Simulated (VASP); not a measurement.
# ZrO2: O into a neighbouring O vacancy, part 3 of 7

How hard is this move in ZrO2: O into a neighbouring O vacancy? Both ends are relaxed first, then a band of images between them. The start is a computed cell from the Materials Project.

VASP 6.6.1; PBEsol; plane waves and PAW (Zr_sv, O).

So far. Step 2 (Relax the host): The run ended after 3 ionic steps, 0.005 eV below its first step, once forces and stress met EDIFFG = -0.02.

## Step 3: Relax the start (continued)

OUTCAR, selected parts (step 3):

```text
NELECT = 280

 ion  position               nearest neighbor table
   1  0.002  1.000  0.001-  27 2.18  26 2.18  24 2.19  17 2.19  30 2.19  21 2.20  20 2.21  23 2.22
                             2 3.56   7 3.56   8 3.56   4 3.58   5 3.58  10 3.58   6 3.59  10 3.59
   2  0.005  0.997  0.332-  15 2.15  24 2.16  28 2.17  18 2.19  25 2.20  22 2.20  21 2.20  31 2.23
                            11 3.51   1 3.56   7 3.57   8 3.57   9 3.57   5 3.58   6 3.58   5 3.59
   3  0.003  0.999  0.666-  16 2.17  26 2.18  29 2.19  25 2.19  22 2.21  32 2.22  23 2.23  19 2.24
                             9 3.54  12 3.55   4 3.57   6 3.58   5 3.58   7 3.58   8 3.59   2 3.59
   4  0.001  0.502  1.000-  23 2.16  29 2.17  14 2.17  27 2.19  18 2.20  33 2.21  24 2.22  20 2.22
                            12 3.56   5 3.57   7 3.57   3 3.57   6 3.58   1 3.58  10 3.58  10 3.59
   5  0.000  0.498  0.333-  28 2.18  18 2.19  19 2.19  21 2.19  34 2.20  25 2.20  27 2.20   4 3.57
                             8 3.57  11 3.57   2 3.58   1 3.58   3 3.58   2 3.59  10 3.59  11 3.60
   6  0.998  0.501  0.668-  35 2.16  22 2.17  20 2.17  19 2.19  13 2.19  26 2.20  29 2.20  28 2.21
                            11 3.56  12 3.56  10 3.56   9 3.56   3 3.58   4 3.58   2 3.58   1 3.59
   7  0.501  0.999  0.999-  32 2.15  17 2.16  23 2.18  24 2.19  15 2.20  33 2.21  14 2.21  30 2.22
                             1 3.56   2 3.57   4 3.57  10 3.58  11 3.58  12 3.58   3 3.58  10 3.59
   8  0.505  0.999  0.333-  21 2.16  34 2.17  31 2.18  30 2.19  16 2.20  25 2.20  15 2.23   9 3.50
                             1 3.56   5 3.57  11 3.57   2 3.57  12 3.58  10 3.59   3 3.59   2 3.60
   9  0.501  0.998  0.661-  31 2.13  16 2.14  35 2.18  22 2.20  13 2.22  32 2.23  26 2.23  17 2.26
                             8 3.50  12 3.50   3 3.54   6 3.56  11 3.57   2 3.57   6 3.60  10 3.61
  10  0.502  0.499  0.999-  20 2.17  33 2.18  30 2.19  35 2.20  27 2.20  17 2.20  14 2.22  12 3.54
                             6 3.56   7 3.58   1 3.58   4 3.58   4 3.59   1 3.59   8 3.59   5 3.59
  11  0.493  0.506  0.335-  13 2.15  15 2.17  28 2.19  34 2.19  33 2.20  31 2.22  18 2.25   2 3.51
                             6 3.56   8 3.57   9 3.57   5 3.57   7 3.58   5 3.60   8 3.60  10 3.60
  12  0.499  0.504  0.669-  16 2.17  14 2.17  35 2.18  19 2.19  29 2.20  34 2.23  13 2.26  32 2.26
                             9 3.50  10 3.54   3 3.55   4 3.56   6 3.56   8 3.58   7 3.58   6 3.61
  13  0.373  0.378  0.580-  11 2.15   6 2.19   9 2.22  12 2.26
  14  0.371  0.376  0.916-  12 2.17   4 2.17   7 2.21  10 2.22
  15  0.373  0.877  0.249-   2 2.15  11 2.17   7 2.20   8 2.23
  16  0.374  0.874  0.584-   9 2.14  12 2.17   3 2.17   8 2.20
  17  0.376  0.875  0.918-   7 2.16   1 2.19  10 2.20   9 2.26
  18  0.877  0.371  0.251-   5 2.19   2 2.19   4 2.20  11 2.25
  19  0.873  0.381  0.582-   5 2.19   6 2.19  12 2.19   3 2.24
  20  0.872  0.377  0.915-  10 2.17   6 2.17   1 2.21   4 2.22
  21  0.873  0.873  0.252-   8 2.16   5 2.19   1 2.20   2 2.20
  22  0.877  0.871  0.583-   6 2.17   9 2.20   2 2.20   3 2.21
  23  0.873  0.871  0.920-   4 2.16   7 2.18   1 2.22   3 2.23
  24  0.126  0.122  0.086-   2 2.16   1 2.19   7 2.19   4 2.22
  25  0.129  0.122  0.416-   3 2.19   2 2.20   5 2.20   8 2.20
  26  0.120  0.125  0.753-   3 2.18   1 2.18   6 2.20   9 2.23
  27  0.126  0.627  0.082-   1 2.18   4 2.19  10 2.20   5 2.20
[...]
34  0.625  0.629  0.415-   8 2.17  11 2.19   5 2.20  12 2.23
  35  0.629  0.626  0.749-   6 2.16  12 2.18   9 2.18  10 2.20

 Found      8 irreducible k-points:

   k-points           NKPTS =      8   k-points in BZ     NKDIM =      8   number of bands    NBANDS=    168

   dimension x,y,z NGX =    36 NGY =   36 NGZ =   54
   dimension x,y,z NGXF=    72 NGYF=   72 NGZF=  108

   ENCUT  =  400.0 eV  29.40 Ry    5.42 a.u.  11.69 11.69 17.53*2*pi/ulx,y,z

 E-fermi :   6.8467

 k-point     1 :       0.0000    0.0000    0.0000
  band No.  band energies     occupation
    ...
    136       6.1321      2.00000
    137       6.1694      2.00000
    138       6.2686      2.00000
    139       6.3942      2.00000
    140       6.6268      2.00000
    141      10.5692      0.00000
    142      10.6843      0.00000
    143      10.7187      0.00000
    144      10.7919      0.00000
    145      10.9581      0.00000
    ...

 k-point     2 :       0.5000    0.0000    0.0000
  band No.  band energies     occupation
    ...
    136       6.1849      2.00000
    137       6.3165      2.00000
    138       6.3381      2.00000
    139       6.4207      2.00000
    140       6.5332      2.00000
    141      10.7347      0.00000
    142      10.7582      0.00000
    143      10.8611      0.00000
    144      10.8991      0.00000
    145      10.9781      0.00000
    ...

  Total      -34.0910467    -34.1080929    -34.3621790     -0.8228469     -0.3072192     -0.2432789
  in kB     -139.9345272   -140.0044972   -141.0474518     -3.3775640     -1.2610517     -0.9985941
  external PRESSURE =    -140.3288254 kB  Pullay stress =       0.0000000 kB

  energy-cutoff  :      400.00
  volume of cell :      390.32
      direct lattice vectors                 reciprocal lattice vectors
     0.000000000  5.067202492  5.067202492    -0.098673775  0.098673775  0.098673775
     5.067202492  0.000000000  5.067202492     0.098673775 -0.098673775  0.098673775
     7.600803738  7.600803738  0.000000000     0.065782517  0.065782517 -0.065782517

 POSITION                                       TOTAL-FORCE (eV/Angst)
 -----------------------------------------------------------------------------------
      0.02413      0.02195      0.03319        -0.004320     -0.001413      0.005589
      2.48026      2.47972      0.07227        -0.010444     -0.006052     -0.003117
      5.00089      5.00114      0.09554        -0.007406     -0.004148     -0.012182
     10.11091     12.65962      7.58510         0.005755     -0.004156     -0.004244
      5.12967      7.52839      7.54061        -0.000169     -0.001391      0.021928
      7.56424      5.05724      2.55164        -0.004622      0.001317      0.007810
      7.59214     10.10770      2.51725        -0.005771      0.009029     -0.014005
      7.52867      5.13049      7.54127        -0.000930      0.003312      0.013534
      5.05748      7.56318      2.55195         0.004492     -0.002677      0.000785
     10.05216     10.05136      5.17147         0.008458      0.002549      0.011027
      5.11981      5.11985      5.13245        -0.006720     -0.011766     -0.013148
      7.63104      7.63033      5.05028        -0.010278     -0.012920      0.005771
      6.44562      6.44239      3.80964         0.003028      0.007863     -0.005604
      8.78747      8.79097      3.80312         0.003405      0.000320      0.011424
      6.35974      3.78049      6.29351         0.012595      0.005210     -0.006167
      8.78367      6.42193      6.29336        -0.002963      0.001071     -0.006575
     11.45214      8.76546      6.35874        -0.002459      0.003660     -0.004372
      3.78172      6.36046      6.29144         0.004686      0.018189     -0.000488
      6.42361      8.78496      6.29345         0.000976     -0.001431     -0.003163
      8.76346     11.44911      6.35989         0.002923     -0.007508     -0.006995
      6.35583      6.35776      8.89607         0.001398     -0.006110     -0.006201
      8.69159      8.69779      8.94276         0.003475     -0.003617      0.013418
     11.68529     11.68101      8.65478         0.002795      0.000991     -0.004869
      1.27478      1.27198      1.30823         0.009920      0.007842      0.013233
      3.85884      3.85899      1.48733        -0.005453     -0.008165      0.023642
      6.24239      6.24491      1.23489         0.000898      0.000321     -0.004595
      3.75628      1.61067      3.79429        -0.007780      0.003390     -0.004151
      6.00626      3.88156      3.72898         0.001957     -0.000771     -0.002990
      9.04974      6.20141      3.76157        -0.002207      0.002077     -0.009672
      1.61727      3.76012      3.79754        -0.001175     -0.009904     -0.000991
      3.88156      6.01278      3.72938         0.002129      0.001718     -0.000486
      6.19731      9.04536      3.76091        -0.000666      0.000189     -0.010074
      3.77362      3.77544      6.08998        -0.003347     -0.002016     -0.003186
      6.29156      6.29158      6.35253        -0.000015      0.003691     -0.004918
      8.92014      8.91727      6.42486         0.007836      0.011310      0.004030
 -----------------------------------------------------------------------------------
    total drift:                               -0.012064     -0.012700      0.000342

  FREE ENERGIE OF THE ION-ELECTRON SYSTEM (eV)
  ---------------------------------------------------
  free  energy   TOTEN  =      -369.3303142258 eV

  energy  without entropy=     -369.3303142258  energy(sigma->0) =     -369.33031423

 total charge
# of ion       s       p       d       tot
------------------------------------------
    1        2.170   6.045   1.322   9.536
    2        2.175   6.050   1.352   9.577
    3        2.174   6.048   1.337   9.560
    4        2.163   6.041   1.280   9.485
    5        2.187   6.068   1.404   9.658
    6        2.163   6.042   1.272   9.477
    7        2.164   6.041   1.281   9.486
    8        2.187   6.068   1.404   9.658
    9        2.163   6.042   1.272   9.477
   10        2.188   6.065   1.422   9.675
   11        2.188   6.068   1.412   9.668
   12        2.180   6.054   1.378   9.612
   13        1.584   3.532   0.000   5.116
   14        1.585   3.536   0.000   5.121
   15        1.585   3.542   0.000   5.127
   16        1.586   3.539   0.000   5.125
   17        1.585   3.531   0.000   5.115
   18        1.585   3.543   0.000   5.128
   19        1.586   3.539   0.000   5.125
   20        1.585   3.531   0.000   5.115
   21        1.583   3.540   0.000   5.123
   22        1.583   3.510   0.000   5.093
   23        1.587   3.509   0.000   5.096
   24        1.588   3.561   0.000   5.148
   25        1.583   3.525   0.000   5.107
   26        1.583   3.519   0.000   5.102
   27        1.584   3.503   0.000   5.087
   28        1.584   3.515   0.000   5.099
   29        1.583   3.514   0.000   5.097
   30        1.584   3.503   0.000   5.087
   31        1.584   3.515   0.000   5.099
   32        1.583   3.514   0.000   5.097
   33        1.582   3.508   0.000   5.090
   34        1.591   3.574   0.000   5.165
   35        1.588   3.548   0.000   5.136
--------------------------------------------------
tot         62.552 153.780  16.136 232.468

[... 1 part as in an earlier step ...]

[... 6 further parts left out ...]
```

Relaxation path (22 of 29):

| step | energy less that of the first step (eV) | largest force (eV/Å) |
| --- | --- | --- |
| 1 | 0.0000 | 4.4401 |
| 2 | -2.1801 | 1.2988 |
| 4 | -2.7470 | 0.7703 |
| 5 | -2.8687 | 1.0183 |
| 6 | -3.1125 | 0.7899 |
| 8 | -3.2616 | 0.6008 |
| 9 | -3.2681 | 0.6031 |
| 10 | -3.3389 | 0.3997 |
| 12 | -3.4043 | 0.3540 |
| 13 | -3.4424 | 0.3892 |
| 14 | -3.4873 | 0.3273 |
| 16 | -3.5221 | 0.1613 |
| 17 | -3.5221 | 0.1580 |
| 18 | -3.5297 | 0.1200 |
| 20 | -3.5343 | 0.0942 |
| 21 | -3.5345 | 0.0993 |
| 22 | -3.5376 | 0.0615 |
| 24 | -3.5382 | 0.0771 |
| 25 | -3.5402 | 0.0544 |
| 26 | -3.5404 | 0.0680 |
| 28 | -3.5413 | 0.0507 |
| 29 | -3.5418 | 0.0256 |

The atoms that moved most (Å):

| atom | dx | dy | dz | length |
| --- | --- | --- | --- | --- |
| O23 | 0.279 | 0.265 | -0.180 | 0.425 |
| O27 | -0.042 | 0.353 | -0.022 | 0.356 |
| O30 | 0.350 | -0.049 | -0.012 | 0.354 |
| O28 | -0.332 | 0.114 | -0.048 | 0.354 |
| O31 | 0.064 | -0.326 | -0.069 | 0.340 |
| O22 | -0.154 | -0.174 | 0.084 | 0.247 |
| O25 | 0.075 | 0.044 | 0.215 | 0.232 |
| O29 | 0.164 | -0.146 | -0.026 | 0.222 |

Final coordinates:

```
Zr O
1.0
     0.00000    5.06720    5.06720
     5.06720    0.00000    5.06720
     7.60080    7.60080    0.00000
Zr O
12 23
Cartesian
  0.0241 0.0220 0.0332
  2.4803 2.4797 0.0723
  5.0009 5.0011 0.0955
  2.5101 -0.0084 2.5179
  5.1297 2.4612 2.4734
  7.5642 5.0572 2.5516
  -0.0087 2.5069 2.5173
  2.4615 5.1305 2.4741
  5.0575 7.5632 2.5519
  2.4514 2.4506 5.1715
  5.1198 5.1198 5.1325
  7.6310 7.6303 5.0503
  6.4456 6.4424 3.8096
  8.7875 8.7910 3.8031
  6.3597 3.7805 6.2935
  8.7837 6.4219 6.2934
  11.4521 8.7655 6.3587
  3.7817 6.3605 6.2914
  6.4236 8.7850 6.2934
  8.7635 11.4491 6.3599
  6.3558 6.3578 8.8961
  8.6916 8.6978 8.9428
  11.6853 11.6810 8.6548
  1.2748 1.2720 1.3082
  3.8588 3.8590 1.4873
  6.2424 6.2449 1.2349
  3.7563 1.6107 3.7943
  6.0063 3.8816 3.7290
  9.0497 6.2014 3.7616
  1.6173 3.7601 3.7975
  3.8816 6.0128 3.7294
  6.1973 9.0454 3.7609
  3.7736 3.7754 6.0900
  6.2916 6.2916 6.3525
  8.9201 8.9173 6.4249
```

This step gave:

- electronic cycles: 299
- electrons: 280
- free energy (TOTEN): -369.3303 eV
- Fermi energy: 6.847 eV
- gap on the k-mesh: 3.942 eV
- least direct gap on the k-mesh: 3.942 eV

The run ended after 29 ionic steps, 3.542 eV below its first step, once the forces on the free atoms met EDIFFG = -0.05.

Measured cost of this study's runs, whether or not they are used above (VASP, PBEsol), all on 6 MPI ranks of Intel Xeon Platinum 8259CL at 2.50GHz (Skylake/Cascade Lake), shared host:

| run | formula | atoms | charge | k-mesh | cutoff | runs | wall time |
| --- | --- | --- | --- | --- | --- | --- | --- |
| cell relaxation | ZrO2 | 3 | 0 | 6×6×6 | 520 eV | 1 | 21 s |
| relaxation of atoms | Zr12O23 | 35 | +2 | 2×2×2 | 400 eV | 2 | 37 to 43 min each |
| nudged elastic band | Zr12O23 | 35 | +2 | 2×2×2 | 400 eV | 1 | 49 min |

[end of part 3 of 7]

[Lines on the potential files, build, host, timing and source positions are cut from VASP's logs without a mark.]

[Logs are printed without paths, hosts, clocks, repeated set-up lines and the standing remarks that a program may print on its own settings, such as how far it seeks lower states.]

[Hosts, paths, dates, database ids (printed as entryN), source tags and the programs' standing remarks are cut or masked in the printed files.]

[Runs that stopped without an error message from VASP are left out.]
